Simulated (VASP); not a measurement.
# ZnNi (P4/mmm) in VASP: single point with r2SCAN

Aim: the single point of ZnNi with r2SCAN.

All numbers are computed with VASP 6.6.1; they aren't measurements. Logs are shortened: lines on timing, memory, paths and dates and some standing lists are left out, and cuts for length are marked.

## Step 1: The cell of the first run

Symmetry: P4/mmm, No. 123, tetragonal system. The conventional cell has a = 2.754 Å, b = 2.754 Å, c = 3.214 Å, α = 90.00°, β = 90.00°, γ = 90.00°. Within 3.3 Å of Zn (site symmetry 4/mmm) lie 8 Ni at 2.52 Å and 6 Zn at 2.75 to 3.21 Å. Ni (site symmetry 4/mmm) has 8 Zn at 2.52 Å and 6 Ni at 2.75 to 3.21 Å within 3.3 Å.

## Step 2: Single point, r2SCAN, collinear spin

POSCAR reads:

```
ZnNi
1.0
    2.7541809127      0.0000000000      0.0000000000
    0.0000000000      2.7541809127      0.0000000000
    0.0000000000      0.0000000000      3.2140000000
Zn Ni
1 1
Direct
    0.5000000000      0.5000000000      0.5000000000
    0.0000000000      0.0000000000      0.0000000000
```

INCAR.step1 reads:

```
SYSTEM = ZnNi
ALGO = Normal ; EDIFF = 1E-4
ENCUT = 520 ; GGA = PE
ISMEAR = -1 ; ISPIN = 2
LASPH = .True. ; LCHARG = .False.
LMAXMIX = 4 ; LREAL = .False.
LWAVE = .True. ; MAGMOM = 0 0.05
NBANDS = 22 ; NELM = 150
NUPDOWN = 0.05 ; PREC = Accurate
SIGMA = 0.05
```

INCAR.step2 reads:

```
SYSTEM = ZnNi
ALGO = Normal ; EDIFF = 1E-6
ENCUT = 520 ; ISIF = 2
ISMEAR = -1 ; ISPIN = 2
ISTART = 1 ; LASPH = .True.
LCHARG = .False. ; LMAXMIX = 4
LMIXTAU = .True. ; LORBIT = 11
LREAL = .False. ; LWAVE = .False.
MAGMOM = 0 0.05 ; METAGGA = R2SCAN
NBANDS = 22 ; NELM = 150
NUPDOWN = 0.05 ; PREC = Accurate
SIGMA = 0.05
```

KPOINTS reads:

```
k-points
0
Gamma
  12 12 10
  0 0 0
```

Potentials or basis: VASP PAW PBE potentials, release 64 (Zn, Ni).

Run with:

```bash
$ cat potpaw_PBE.64/Zn/POTCAR potpaw_PBE.64/Ni/POTCAR > POTCAR
$ cp INCAR.step1 INCAR
$ mpirun -np 1 vasp_std > vasp.out
$ cp INCAR.step2 INCAR
$ mpirun -np 1 vasp_std > vasp.out
```

OUTCAR:

```text
SYSTEM = ZnNi
   EDIFF = 1E-6
   ENCUT = 520
   ISIF = 2
   ISMEAR = -1
   ISPIN = 2
   ISTART = 1
   LASPH = .True.
   LORBIT = 11
   LREAL = .False.
   METAGGA = R2SCAN
   NELM = 150
   NUPDOWN = 0.05
   PREC = Accurate

 ion  position               nearest neighbor table
   1  0.500  0.500  0.500-   2 2.52   2 2.52   2 2.52   2 2.52   2 2.52   2 2.52   2 2.52   2 2.52

   2  0.000  0.000  0.000-   1 2.52   1 2.52   1 2.52   1 2.52   1 2.52   1 2.52   1 2.52   1 2.52

  LATTYP: Found a simple tetragonal cell.
 ALAT       =     2.7541809127
 C/A-ratio  =     1.1669531167

  Lattice vectors:

 A1 = (   2.7541809127,   0.0000000000,   0.0000000000)
 A2 = (   0.0000000000,   2.7541809127,   0.0000000000)
 A3 = (   0.0000000000,   0.0000000000,   3.2140000000)

Analysis of symmetry for initial positions (statically):
=====================================================================
 Subroutine PRICEL returns:
 Original cell was already a primitive cell.

 Routine SETGRP: Setting up the symmetry group for a
 simple tetragonal supercell.

 Subroutine GETGRP returns: Found 16 space group operations
 (whereof 16 operations were pure point group operations)
 out of a pool of 16 trial point group operations.

The static configuration has the point symmetry D_4h.

Analysis of symmetry for dynamics (positions and initial velocities):
=====================================================================
 Subroutine PRICEL returns:
 Original cell was already a primitive cell.

 Routine SETGRP: Setting up the symmetry group for a
 simple tetragonal supercell.

 Subroutine GETGRP returns: Found 16 space group operations
 (whereof 16 operations were pure point group operations)
 out of a pool of 16 trial point group operations.

The dynamic configuration has the point symmetry D_4h.

Analysis of structural, dynamic, and magnetic symmetry:
=====================================================================
 Subroutine PRICEL returns:
 Original cell was already a primitive cell.

 Routine SETGRP: Setting up the symmetry group for a
 simple tetragonal supercell.

 Subroutine GETGRP returns: Found 16 space group operations
 (whereof 16 operations were pure point group operations)
 out of a pool of 16 trial point group operations.

The overall configuration has the point symmetry D_4h.

 Subroutine INISYM returns: Found 16 space group operations
 (whereof 16 operations are pure point group operations),
 and found     1 'primitive' translations

----------------------------------------------------------------------------------------

                                     Primitive cell

  volume of cell :      24.3798

  direct lattice vectors                    reciprocal lattice vectors
     2.754180913  0.000000000  0.000000000     0.363084355  0.000000000  0.000000000
     0.000000000  2.754180913  0.000000000     0.000000000  0.363084355  0.000000000
     0.000000000  0.000000000  3.214000000     0.000000000  0.000000000  0.311138768

  length of vectors
     2.754180913  2.754180913  3.214000000     0.363084355  0.363084355  0.311138768

  position of ions in fractional coordinates (direct lattice)
     0.500000000  0.500000000  0.500000000
     0.000000000  0.000000000  0.000000000

  ion indices of the primitive-cell ions
   primitive index   ion index
                 1           1
                 2           2

----------------------------------------------------------------------------------------

 KPOINTS: k-points

Automatic generation of k-mesh.
 Grid dimensions read from file:
 generate k-points for:   12   12   10

 Generating k-lattice:

  Cartesian coordinates                     Fractional coordinates (reciprocal lattice)
     0.030257030  0.000000000  0.000000000     0.083333333  0.000000000  0.000000000
     0.000000000  0.030257030  0.000000000     0.000000000  0.083333333  0.000000000
     0.000000000  0.000000000  0.031113877     0.000000000  0.000000000  0.100000000

  Length of vectors
     0.030257030  0.030257030  0.031113877

  Shift w.r.t. Gamma in fractional coordinates (k-lattice)
     0.000000000  0.000000000  0.000000000

 Subroutine IBZKPT returns following result:
 ===========================================

 Found    168 irreducible k-points:

 Following reciprocal coordinates:
            Coordinates               Weight
  0.000000  0.000000  0.000000      1.000000
  0.083333  0.000000  0.000000      4.000000
  0.166667  0.000000  0.000000      4.000000
  0.250000  0.000000  0.000000      4.000000
  0.333333  0.000000  0.000000      4.000000
  0.416667  0.000000  0.000000      4.000000
[... 16 lines left out ...]
  0.333333  0.333333  0.000000      4.000000
  0.416667  0.333333  0.000000      8.000000
 [... further k-points ...]
   k-points           NKPTS =    168   k-points in BZ     NKDIM =    168   number of bands    NBANDS=     22
   number of dos      NEDOS =    301   number of ions     NIONS =      2
   total plane-waves  NPLWV =   9600
   dimension x,y,z NGX =    20 NGY =   20 NGZ =   24
   dimension x,y,z NGXF=    40 NGYF=   40 NGZF=   48
   ions per type =               1   1
   NGX,Y,Z   is equivalent  to a cutoff of  12.07, 12.07, 12.41 a.u.
   NGXF,Y,Z  is equivalent  to a cutoff of  24.14, 24.14, 24.83 a.u.
 SYSTEM =  ZnNi
   PREC   = accura    normal or accurate (medium, high low for compatibility)
   ISTART =      1    job   : 0-new  1-cont  2-samecut
   ICHARG =      0    charge: 1-file 2-atom 10-const
   ISPIN  =      2    spin polarized calculation?
   LNONCOLLINEAR =      F non collinear calculations
   LSORBIT =      F    spin-orbit coupling
   LASPH  =      T    aspherical Exc in radial PAW
   ENCUT  =  520.0 eV  38.22 Ry    6.18 a.u.   5.12  5.12  5.98*2*pi/ulx,y,z
   NELM   =    150;   NELMIN=  2; NELMDL=  0     # of ELM steps
   EDIFF  = 0.1E-05   stopping-criterion for ELM
   LREAL  =      F    real-space projection
   EDIFFG = 0.1E-04   stopping-criterion for IOM
   NSW    =      0    number of steps for IOM
   IBRION =     -1    ionic relax: 0-MD 1-quasi-New 2-CG
   NFREE  =      0    steps in history (QN), initial steepest desc. (CG)
   ISIF   =      2    stress and relaxation
   ISYM   =      2    0-nonsym 1-usesym 2-fastsym
   POTIM  = 0.5000    time-step for ionic-motion
   TEBEG  =    0.0;   TEEND  =   0.0 temperature during run
   PSTRESS=    0.0 pullay stress
   NELECT =      22.0000    total number of electrons
   NUPDOWN=       0.0500    fix difference up-down
   EMIN   =  10.00;   EMAX   =-10.00  energy-range for DOS
   EFERMI =   0.00;   METHOD = LEGACY
   ISMEAR =    -1;   SIGMA  =   0.05  broadening in eV -4-tet -1-fermi 0-gaus
   EFERMI_NEDOS =   21; number of points for ismear=-14 and -15
   IALGO  =     38    algorithm
   IMIX   =      4    mixing-type and parameters
     AMIX     =   0.40;   BMIX     =  1.00
     AMIX_MAG =   1.60;   BMIX_MAG =  1.00
  volume/ion in A,a.u.               =      12.19        82.26
  Fermi-wavevector in a.u.,A,eV,Ry     =   1.581996  2.989539 34.051467  2.502712
  Thomas-Fermi vector in A             =   2.681987
   LORBIT       =     11    0 simple, 1 ext, 2 COOP (PROOUT), +10 PAW based schemes
   METAGGA = R2SCAN    functional components
   LHFCALC =     F    Hartree Fock is set to
   AEXX    =    0.0000 exact exchange contribution
   IVDW    =     0    specifies the selected vdW correction
   LEPSILON=     F    determine dielectric tensor
   LRPA    =     F    only Hartree local field effects (RPA)
 spin polarized calculation
  energy-cutoff  :      520.00
  volume of cell :       24.38
 maximum number of plane-waves:       672
   NGX = 11   NGY = 11   NGZ = 11

 number of electron      21.9999995 magnetization       0.0500000

 Free energy of the ion-electron system (eV)
  ---------------------------------------------------
  ext. energy  EPLUGINS =         0.00000000
  ---------------------------------------------------
  free energy    TOTEN  =       -21.33374077 eV

  energy without entropy =      -21.32807141  energy(sigma->0) =      -21.33090609

 E-fermi :   5.7387     XC(G=0): -13.8013

 val. band max:        5.8485508300   @ k =   0.5000   0.5000   0.1000
 cond. band min:       5.8106787720   @ k =   0.0833   0.0000   0.3000
 fundamental gap:     -0.0378720580
 Fermi energy:         5.8594289257

 spin component 1

 k-point     1 :       0.0000    0.0000    0.0000
  band No.  band energies     occupation
      1      -4.5917      1.00000
      2      -2.1299      1.00000
      3      -2.0442      1.00000
      4      -1.2853      1.00000
      5      -1.2853      1.00000
      6      -1.1337      1.00000
[... 14 lines left out ...]
     21      32.1269      0.00000
     22      33.7939      0.00000

 k-point     2 :       0.0833    0.0000    0.0000
  band No.  band energies     occupation
      1      -4.4402      1.00000
      2      -2.1008      1.00000
      3      -2.0160      1.00000
      4      -1.3099      1.00000
      5      -1.2783      1.00000
      6      -1.1524      1.00000
[... 14 lines left out ...]
     21      31.5071      0.00000
     22      33.7391      0.00000

 k-point     3 :       0.1667    0.0000    0.0000
  band No.  band energies     occupation
      1      -3.9949      1.00000
      2      -2.0284      1.00000
      3      -1.9245      1.00000
      4      -1.3763      1.00000
      5      -1.2589      1.00000
      6      -1.2031      1.00000
[... 14 lines left out ...]
     21      31.5805      0.00000
     22      31.7167      0.00000
[... 476 lines left out ...]
 k-point    23 :       0.3333    0.3333    0.0000
  band No.  band energies     occupation
      1      -2.0751      1.00000
      2      -1.7370      1.00000
      3      -1.6225      1.00000
      4      -1.5737      1.00000
      5      -1.2669      1.00000
      6       0.3620      1.00000
[... 14 lines left out ...]
     21      30.4995      0.00000
     22      32.5313      0.00000

 k-point    24 :       0.4167    0.3333    0.0000
  band No.  band energies     occupation
      1      -2.1320      1.00000
      2      -1.7184      1.00000
      3      -1.6871      1.00000
      4      -1.6078      1.00000
      5      -1.1425      1.00000
      6       1.3553      1.00000
[... 14 lines left out ...]
     21      28.6247      0.00000
     22      31.1392      0.00000

 [... further k-points ...]

 spin component 2

 k-point     1 :       0.0000    0.0000    0.0000
  band No.  band energies     occupation
      1      -4.5750      1.00000
      2      -2.1262      1.00000
      3      -2.0403      1.00000
      4      -1.2819      1.00000
      5      -1.2819      1.00000
      6      -1.1309      1.00000
[... 14 lines left out ...]
     21      32.1490      0.00000
     22      33.8066      0.00000

 k-point     2 :       0.0833    0.0000    0.0000
  band No.  band energies     occupation
      1      -4.4235      1.00000
      2      -2.0971      1.00000
      3      -2.0122      1.00000
      4      -1.3064      1.00000
      5      -1.2748      1.00000
      6      -1.1496      1.00000
[... 14 lines left out ...]
     21      31.5170      0.00000
     22      33.7517      0.00000

 k-point     3 :       0.1667    0.0000    0.0000
  band No.  band energies     occupation
      1      -3.9783      1.00000
      2      -2.0249      1.00000
      3      -1.9209      1.00000
      4      -1.3727      1.00000
      5      -1.2555      1.00000
      6      -1.2004      1.00000
[... 14 lines left out ...]
     21      31.5937      0.00000
     22      31.7301      0.00000
[... 476 lines left out ...]
 k-point    23 :       0.3333    0.3333    0.0000
  band No.  band energies     occupation
      1      -2.0688      1.00000
      2      -1.7337      1.00000
      3      -1.6179      1.00000
      4      -1.5694      1.00000
      5      -1.2650      1.00000
      6       0.3765      1.00000
[... 14 lines left out ...]
     21      30.5198      0.00000
     22      32.5425      0.00000

 k-point    24 :       0.4167    0.3333    0.0000
  band No.  band energies     occupation
      1      -2.1262      1.00000
      2      -1.7151      1.00000
      3      -1.6823      1.00000
      4      -1.6033      1.00000
      5      -1.1409      1.00000
      6       1.3722      1.00000
[... 14 lines left out ...]
     21      28.6459      0.00000
     22      31.1522      0.00000

 [... further k-points ...]
[... 5 lines left out ...]
  --------------------------------------------------------------------------------------
  -------------------------------------------------------------------------------------
  Total       -1.1407905     -1.1407905     -0.9985430      0.0000000     -0.0000000      0.0000000
  in kB      -74.9696813    -74.9696813    -65.6215635      0.0000000     -0.0000000      0.0000000
  external PRESSURE =     -71.8536420 kB  Pullay stress =       0.0000000 kB

 VOLUME and BASIS-vectors are now :
 -----------------------------------------------------------------------------
  energy-cutoff  :      520.00
  volume of cell :       24.38
      direct lattice vectors                 reciprocal lattice vectors
     2.754180913  0.000000000  0.000000000     0.363084355  0.000000000  0.000000000
     0.000000000  2.754180913  0.000000000     0.000000000  0.363084355  0.000000000
     0.000000000  0.000000000  3.214000000     0.000000000  0.000000000  0.311138768

 POSITION                                       TOTAL-FORCE (eV/Angst)
 -----------------------------------------------------------------------------------
      1.37709      1.37709      1.60700         0.000000      0.000000      0.000000
      0.00000      0.00000      0.00000         0.000000      0.000000      0.000000
 -----------------------------------------------------------------------------------
    total drift:                               -0.000000      0.000000      0.000000

  FREE ENERGIE OF THE ION-ELECTRON SYSTEM (eV)
  ---------------------------------------------------
  free  energy   TOTEN  =       -21.3337407714 eV

  energy  without entropy=      -21.3280714133  energy(sigma->0) =      -21.33090609

 total charge

# of ion       s       p       d       tot
------------------------------------------
    1        0.597   0.547   9.757  10.901
    2        0.431   0.428   8.439   9.299
--------------------------------------------------
tot          1.028   0.975  18.197  20.200

 magnetization (x)

# of ion       s       p       d       tot
------------------------------------------
    1        0.000   0.003   0.001   0.005
    2        0.002   0.004   0.035   0.040
--------------------------------------------------
tot          0.002   0.007   0.036   0.045
```

Run time: 3.8 min. Hardware: 1 thread of Intel Xeon Platinum 8488C (Sapphire Rapids), shared host; peak memory 0.24 GiB.

What came out:

```
Free energy                                           : -21.3337 eV
Pressure                                              : -7.2 GPa
Net moment                                            : 0.05 μB per cell
Site moments                                          : Zn +0.01; Ni +0.04 μB
Valence electrons inside the program's atomic spheres : Zn 10.90; Ni 9.30
```

Caveat: the cell stands under tension; the PAW data sets were made with another functional, which shifts forces and pressure a little; the total moment is fixed, so each spin has its own Fermi level and the state may be an excited one.
